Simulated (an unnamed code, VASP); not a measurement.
# Cross-check of HgF2 between VASP and the unnamed code

One calculation is typed for both programs; each brings its own data sets and cutoff. How far apart do they land?

Method: plane waves, with VASP 6.6.1 beside it; single point at LDA, in the unnamed code.

The database entry behind the starting cell differs from later determinations by our own check (an entry of 1933 in kX units), so it need not match the best structure at ambient conditions.

## (1) The structure

Symmetry: Fm-3m, No. 225, cubic system. Conventional cell: a = 5.540 Å, b = 5.540 Å, c = 5.540 Å, α = 90.00°, β = 90.00°, γ = 90.00°. Nearest to Hg lie 8 F at 2.40 Å. F has 4 Hg at 2.40 Å nearest. Farther neighbours and most contacts between anions are not listed.

Coordinates:

```xyz
3
Lattice="0.0000 2.7700 2.7700 2.7700 0.0000 2.7700 2.7700 2.7700 0.0000" Properties=species:S:1:pos:R:3 pbc="T T T"
Hg    0.0000    0.0000    0.0000
F     4.1550    4.1550    4.1550
F     1.3850    1.3850    1.3850
```

## (2) VASP: single point, LDA

With cell and atoms fixed, the geometry can't cause a difference; cores, projectors, grids and the points listed under the comparison can.

Lines of VASP's logs that name or quote its potential files are left out.

INCAR reads:

```
SYSTEM = HgF2
PREC = Accurate
ENCUT = 520
EDIFF = 1E-07
NELM = 100
ISMEAR = 0
SIGMA = 0.01
LREAL = .FALSE.
ALGO = Normal
GGA = CA
NBANDS = 19
LORBIT = 11
LWAVE = .FALSE.
LCHARG = .FALSE.
KPAR = 2
```

POSCAR reads:

```
HgF2
1.0
    0.0000000000      2.7700000000      2.7700000000
    2.7700000000      0.0000000000      2.7700000000
    2.7700000000      2.7700000000      0.0000000000
Hg F
1 2
Direct
    0.0000000000      0.0000000000      0.0000000000
    0.7500000000      0.7500000000      0.7500000000
    0.2500000000      0.2500000000      0.2500000000
```

KPOINTS reads:

```
Automatic mesh
0
Gamma
6 6 6
0 0 0
```

PAW data sets: Hg and F (PBE family, release 64).

Launch:

```console
$ mpirun -np 2 vasp_std
```

Numbers of over 12 decimals in the logs are rounded to 6 here.

The program printed:

```text
[banner, memory and clock lines left out]
running    2 mpi-ranks, on    1 nodes
 distrk:  each k-point on    1 cores,    2 groups
 distr:  one band on    1 cores,    1 groups

 POSCAR found type information on POSCAR HgF
 POSCAR found :  2 types and       3 ions
|                                                                             |
|               ----> ADVICE to this user running VASP <----                  |
|                                                                             |
|     You enforced a specific xc type in the INCAR file but a different       |
|     [... a line on the potential file left out ...]
|     I HOPE YOU KNOW WHAT YOU ARE DOING!                                     |
|                                                                             |

 LDA part: xc-table for (Slater(with rela. corr.)+CA(PZ))
 , standard interpolation
 POSCAR, INCAR and KPOINTS ok, starting setup
 FFT: planning ... GRIDC
 FFT: planning ... GRID_SOFT
 FFT: planning ... GRID
 WAVECAR not read
 entering main loop
       N       E                     dE             d eps       ncg     rms          rms(c)
DAV:   1     0.202916363314E+03    0.20292E+03   -0.15140E+04   616   0.136E+03
DAV:   2    -0.210627314357E+01   -0.20502E+03   -0.19665E+03   641   0.350E+02
DAV:   3    -0.113715955254E+02   -0.92653E+01   -0.92305E+01   665   0.798E+01
DAV:   4    -0.114171110470E+02   -0.45516E-01   -0.45513E-01   671   0.589E+00
DAV:   5    -0.114172742378E+02   -0.16319E-03   -0.16319E-03   665   0.323E-01    0.968E+00
DAV:   6    -0.100243930997E+02    0.13929E+01   -0.37392E+00   774   0.295E+01    0.809E+00
DAV:   7    -0.999179159794E+01    0.32602E-01   -0.44948E-01   623   0.671E+00    0.499E+00
DAV:   8    -0.995986961537E+01    0.31922E-01   -0.14820E-01   638   0.359E+00    0.650E-01
DAV:   9    -0.995355140222E+01    0.63182E-02   -0.21134E-02   665   0.157E+00    0.145E-01
DAV:  10    -0.995348125245E+01    0.70150E-04   -0.22591E-03   635   0.582E-01    0.920E-02
DAV:  11    -0.995349056197E+01   -0.93095E-05   -0.94051E-05   674   0.115E-01    0.400E-02
DAV:  12    -0.995349440250E+01   -0.38405E-05   -0.11318E-05   629   0.489E-02    0.873E-03
DAV:  13    -0.995349441114E+01   -0.86438E-08   -0.49156E-06   668   0.202E-02    0.437E-03
DAV:  14    -0.995349429564E+01    0.11550E-06   -0.52734E-07   653   0.608E-03    0.203E-03
DAV:  15    -0.995349429440E+01    0.12406E-08   -0.11120E-08   337   0.121E-03
   1 F= -.99534943E+01 E0= -.99534943E+01  d E =-.139281E-74
```

From OUTCAR (step 2):

```text
ion  position               nearest neighbor table
   1  0.000  0.000  0.000-   2 2.40   3 2.40   2 2.40   2 2.40   2 2.40   3 2.40   3 2.40   3 2.40

  LATTYP: Found a face centered cubic cell.
 ALAT       =     5.5400000000

 Subroutine GETGRP returns: Found 48 space group operations
 (whereof 48 operations were pure point group operations)

The static configuration has the point symmetry O_h .

 Found     16 irreducible k-points:

   k-points           NKPTS =     16   k-points in BZ     NKDIM =     16   number of bands    NBANDS=     19

   dimension x,y,z NGX =    30 NGY =   30 NGZ =   30
   dimension x,y,z NGXF=    60 NGYF=   60 NGZF=   60

   ENCUT  =  520.0 eV  38.22 Ry    6.18 a.u.   7.28  7.28  7.28*2*pi/ulx,y,z

   NELECT =      26.0000    total number of electrons

 k-points in reciprocal lattice and weights: Automatic mesh
   0.00000000  0.00000000  0.00000000       0.005
   0.16666667  0.00000000  0.00000000       0.037
   0.33333333  0.00000000  0.00000000       0.037
   0.50000000  0.00000000  0.00000000       0.019
   0.16666667  0.16666667  0.00000000       0.028
   0.33333333  0.16666667  0.00000000       0.111
   0.50000000  0.16666667  0.00000000       0.111
  -0.33333333  0.16666667  0.00000000       0.111
  -0.16666667  0.16666667  0.00000000       0.056
[...]
-0.33333333  0.33333333  0.16666667       0.111
  -0.33333333  0.50000000  0.16666667       0.056

 average (electrostatic) potential at core
       1 -40.9525       2 -77.9860       3 -77.9860

 E-fermi :  -1.1835

 k-point     1 :       0.0000    0.0000    0.0000
  band No.  band energies     occupation
    ...
      9      -2.8682      2.00000
     10      -2.8682      2.00000
     11      -1.3111      2.00000
     12      -1.3111      2.00000
     13      -1.3111      2.00000
     14      -0.6290      0.00000
     15      10.1693      0.00000
     16      10.1693      0.00000
     17      10.1693      0.00000
     18      13.7426      0.00000
    ...

 k-point     2 :       0.1667    0.0000    0.0000
  band No.  band energies     occupation
    ...
      9      -2.9239      2.00000
     10      -2.9239      2.00000
     11      -1.7250      2.00000
     12      -1.3825      2.00000
     13      -1.3825      2.00000
     14       0.5067      0.00000
     15       8.7643      0.00000
     16      10.5326      0.00000
     17      10.5326      0.00000
     18      15.6469      0.00000
    ...

 k-point     3 :       0.3333    0.0000    0.0000
  band No.  band energies     occupation
    ...
      9      -3.2743      2.00000
     10      -3.2743      2.00000
     11      -2.8131      2.00000
     12      -1.4325      2.00000
     13      -1.4325      2.00000
     14       2.2444      0.00000
     15       7.2531      0.00000
     16      11.3205      0.00000
     17      11.3205      0.00000
     18      16.3494      0.00000
    ...

  Total       -1.1050884     -1.1050884     -1.1050884      0.0000000      0.0000000      0.0000000
  in kB      -41.6522339    -41.6522339    -41.6522339      0.0000000      0.0000000      0.0000000
  external PRESSURE =     -41.6522339 kB  Pullay stress =       0.0000000 kB

  energy-cutoff  :      520.00
  volume of cell :       42.51
      direct lattice vectors                 reciprocal lattice vectors
     0.000000000  2.770000000  2.770000000    -0.180505415  0.180505415  0.180505415
     2.770000000  0.000000000  2.770000000     0.180505415 -0.180505415  0.180505415
     2.770000000  2.770000000  0.000000000     0.180505415  0.180505415 -0.180505415

 POSITION                                       TOTAL-FORCE (eV/Angst)
 -----------------------------------------------------------------------------------
      0.00000      0.00000      0.00000        -0.000000      0.000000      0.000000
      4.15500      4.15500      4.15500        -0.000000     -0.000000     -0.000000
      1.38500      1.38500      1.38500         0.000000      0.000000      0.000000
 -----------------------------------------------------------------------------------
    total drift:                                0.000000     -0.000000      0.000000

  FREE ENERGIE OF THE ION-ELECTRON SYSTEM (eV)
  ---------------------------------------------------
  free  energy   TOTEN  =        -9.9534942944 eV

  energy  without entropy=       -9.9534942944  energy(sigma->0) =       -9.95349429

 total charge
# of ion       s       p       d       tot
------------------------------------------
    1        0.382   0.231   9.578  10.191
    2        1.736   4.263   0.000   5.998
    3        1.736   4.263   0.000   5.998
--------------------------------------------------
tot          3.853   8.756   9.578  22.187

[... 3 further parts left out ...]
```

The PAW data sets were made with PBE, though LDA sets exist; this is a small mismatch.

## (3) the unnamed code: single point, LDA

The unnamed code runs on its default PAW (the set named soft_2) files.

The same cell, functional (in two slightly different forms), mesh and smearing now go to the unnamed code, which takes its cutoff from its data sets.

input.yaml reads:

```yaml
crystal:
  lattice:
    - [0.0, 2.77, 2.77]
    - [2.77, 0.0, 2.77]
    - [2.77, 2.77, 0.0]
  atoms:
    - { symbol: Hg, position: [0.0, 0.0, 0.0] }
    - { symbol: F, position: [0.75, 0.75, 0.75] }
    - { symbol: F, position: [0.25, 0.25, 0.25] }
hamiltonian:
  xc: lda
  pseudopotentials: { kind: paw }
kpoints:
  mp_grid: { grid: [6, 6, 6] }
scf:
  occupations: { method: gaussian, width: 0.01 }
  n_extra_bands: 4
output:
  forces: true
  stress: true
  eigenvalues: true
```

Launch:

```console
$ dft run input.yaml --threads 2 --pin off --max-ram 4608MiB --backend cpu --events-out ev --progress --plain --runs-dir out
```

The program printed:

```text
scf.n_extra_bands = 4 over 17 filled bands (N_el = 34.0): the run solves 21 bands
Engine: dft, aarch64-unknown-linux-gnu
Pseudopotentials: kind: paw
Pseudopotential: Hg, paw, valence charge 20, recommended cutoff 420 eV (normal), Hg.paw
Pseudopotential: F, paw, valence charge 7, recommended cutoff 420 eV (normal), F.paw
Functional definition: SPW92
  exchange = slater_x
  correlation = pw_c
Crystal: 3 atoms, lattice volume = 42.508 Å³
Basis set: ecut = 420 eV, 869 PW (Γ)
Bands: 21, of which v1, the nominal top of the filled ones, is band 17 counted from 1 (16 counted from 0)
Symmetry: 48 space group operations
Space group: Fm-3m (ITA 225), of the structure as read, at distance tolerance 3.5e-5 Å
k-points: 16 of 216
Non-local potential: Hg, projectors of the file, l = 0: 3, l = 1: 2, l = 2: 2, l = 3: 1
Non-local potential: F, projectors of the file, l = 0: 2, l = 1: 2, l = 2: 1
PAW form: soft (Blöchl's): semilocal exchange-correlation on the pseudo side does not see the compensation charge
PAW frozen core: Hg, regenerated for the run's functional, and the local potential with it (the file was generated under x = pbe(κ = 0.804, μ = 0.219515), c = pbe(β = 0.066725))
PAW frozen core: F, regenerated for the run's functional, and the local potential with it (the file was generated under x = pbe(κ = 0.804, μ = 0.219515), c = pbe(β = 0.066725))
PAW one-centre angular grid: Hg, 590 points (default); XC on 64 Gauss nodes
PAW one-centre angular grid: F, 110 points (default); XC on 64 Gauss nodes
Initial density: superposition of atomic densities (neutral atoms: chi_scale 0, normalization atom), corrected by the library's trained network
Initial wavefunctions: pseudopotential atomic-orbital guess
Functional: x = slater, c = lda
SCF iter   1: F=—  HF=-15108.584051 eV  |F-HF|=—  |Δ(HF+E_count)|=         —  Δρ=2.24e-2  dr2=1.53e-1  ethr=1.77e-3  ⟨swp⟩=5.0  Hψ=1420  notcnv=0
preconditioner: auto → none  [insulator: Δε(μ)=0.495 eV  Ē_g=14.551 eV  σ=0.010 eV  W_gap=1.00  n_scr=14 (ndim 8)  ℏωp=29.0 eV  f_vac=0.141  D(μ)=0.00/eV (n_scr^D=0)  ε∞_Penn≈5.0]
SCF iter   2: F=—  HF=-15108.557551 eV  |F-HF|=—  |Δ(HF+E_count)|=   2.65e-2  Δρ=1.46e-2  dr2=5.38e-2  ethr=4.51e-4  ⟨swp⟩=2.0  Hψ=736  notcnv=0
SCF iter   3: F=—  HF=-15108.542175 eV  |F-HF|=—  |Δ(HF+E_count)|=   1.54e-2  Δρ=2.06e-3  dr2=8.75e-4  ethr=1.58e-4  ⟨swp⟩=2.0  Hψ=593  notcnv=0
SCF iter   4: F=—  HF=-15108.541876 eV  |F-HF|=—  |Δ(HF+E_count)|=   3.00e-4  Δρ=7.51e-4  dr2=7.36e-5  ethr=2.57e-6  ⟨swp⟩=1.1  Hψ=434  notcnv=0
SCF iter   5: F=—  HF=-15108.541839 eV  |F-HF|=—  |Δ(HF+E_count)|=   3.69e-5  Δρ=2.14e-5  dr2=1.06e-7  ethr=2.16e-7  ⟨swp⟩=2.0  Hψ=608  notcnv=0
SCF iter   6: F=-15108.541839 eV  HF=-15108.541839 eV  |F-HF|=5.60e-10  |Δ(HF+E_count)|=   1.11e-8  Δρ=2.82e-6  dr2=1.74e-9  ethr=2.94e-10  ⟨swp⟩=4.6  Hψ=1142  notcnv=0
SCF 1 converged in 6 iterations: F = -15108.541839 eV  dr2 = 1.74e-9
  greatest PAW one-centre occupation: 1.000 electrons in one spin orbital (limit 2), on the Hg atom at site 0 (counted from 0), in its partial waves of l = 0
SCF converged after 6 iterations
Free energy (F): -15108.541839 eV
Harris-Foulkes:  -15108.541839 eV  (|F-HF|=5.60e-10)
Internal energy: -15108.541839 eV  (E = F + TS)
E sigma→0 (E₀):  -15108.541839 eV
Fermi energy:    6.910347 eV
--- Per-component energies (eV) ---
  E_band       = -498.690674
  E_kinetic    = 1008.688460
  E_local      = -3822.232452  (includes V_loc(G=0)·N_el)
  E_nonlocal   = 236.683164
  E_hartree    = 1558.108509
  E_xc         = -371.093022
  E_vxc        = -458.946501  (∫ρ·V_xc dr)
  E_paw        = -10029.738776  (= ΣΔE_a)
  E_vpaw       = -579.104445  (= ΣTr[D̂ρ^β])
  E_aug_tail   = 0.004940  (compensation charges beyond the density's cutoff)
  E_ewald      = -3689.765260
  E_core_change = 0.802596  (= ΣΔE_core)
  E_smearing   = -0.000000  (= −TS)
  E_closure    = -0.000000  (closes the sum)
  Σ components = -15108.541839   (vs F -15108.541839, Δ=0.00e0)
--- Forces (eV/Å), atoms counted from 1 ---
  atom   1  Hg    -0.00000000     0.00000000     0.00000000
  atom   2  F      0.00000000    -0.00000000     0.00000000
  atom   3  F      0.00000000    -0.00000000     0.00000000
  max |Σ_I F_I| component: 2.31e-17 eV/Å
--- Stress (GPa, compression-positive) ---
       -5.027319       0.000000      -0.000000
       -0.000000      -5.027319       0.000000
        0.000000       0.000000      -5.027319
  P = ⅓ Tr σ = -5.0273 GPa (-50.273 kbar)
--- Band table (eV; the first three rows and the last of 16) ---
  k-point 0: bands = [... 13 lower, 5.0108, 6.5627, 6.5627, 6.5627, 7.2578, 18.0489, 18.0489, 18.0489]
  k-point 1: bands = [... 13 lower, 4.9564, 6.1512, 6.4921, 6.4921, 8.3880, 16.6449, 18.4134, 18.4134]
  k-point 2: bands = [... 13 lower, 4.6077, 5.0658, 6.4427, 6.4427, 10.1180, 15.1361, 19.2033, 19.2033]
  k-point 15: bands = [... 13 lower, 4.3905, 5.3646, 5.6349, 6.3833, 11.6531, 15.9486, 17.1540, 18.0051]
```

Elapsed: 0.72 s, on 2 threads of Arm Neoverse V2, shared host; peak memory 0.27 GiB; 1 s of CPU time.

Reading the cycles: dr2 is the Hartree energy of the density residual (eV), the measure of convergence; HF is the Harris–Foulkes estimate of the energy, which meets the free energy F at convergence.

The run ends at a pressure of -5.03 GPa.

## (4) Differences

Known differences besides the potentials themselves: the two LDA forms differ slightly; the data sets hold 34 valence electrons in the unnamed code (default PAW (the set named soft_2) files) and 26 in VASP; the cutoff is 420 eV in the unnamed code and 520 eV in VASP; the unnamed code makes its cores anew for this functional, VASP keeps those of its PBE data sets; VASP's log shows a relativistic correction to its local exchange, the unnamed code's none. Total energies have different zeros and are not compared.

The two programs side by side:

```csv
quantity,unnamed code,VASP,difference
pressure (GPa),-5.03,-4.17,-0.86
pressure without the unnamed code's Pulay correction (GPa),-5.85,-4.17,-1.68
gap on the k mesh (eV),0.695,0.682,+0.013
```

A gap on the mesh is an upper bound, since the band edges may lie between its points; neither run holds spin-orbit coupling, which can move the band edges of a compound of Hg. The unnamed code's pressure holds a Pulay correction of 0.82 GPa; VASP's holds none.

## (5) Outcome

| Property | Result |
| --- | --- |
| difference in gap on the k mesh (single point, LDA) | 0.013 eV |
| difference in pressure (single point, LDA) | -0.86 GPa |

In words: The difference in pressure is -0.86 GPa (single point, LDA), within the 1 GPa picked in this series as the mark of a large difference. How closely two codes agree says nothing of how well the functional describes the real material.

[Lines on the potential files, build, host, timing and source positions are cut from VASP's logs without a mark.]

[Logs are printed without paths, hosts, clocks, repeated set-up lines and the standing remarks that a program may print on its own settings, such as how far it seeks lower states.]

[Hosts, paths, dates, database ids (printed as entryN), source tags and the programs' standing remarks are cut or masked in the printed files.]

[VASP's PBE data sets in a run with another functional are called a small mismatch above; for pressures it isn't always small: they can move by 1 GPa and more.]
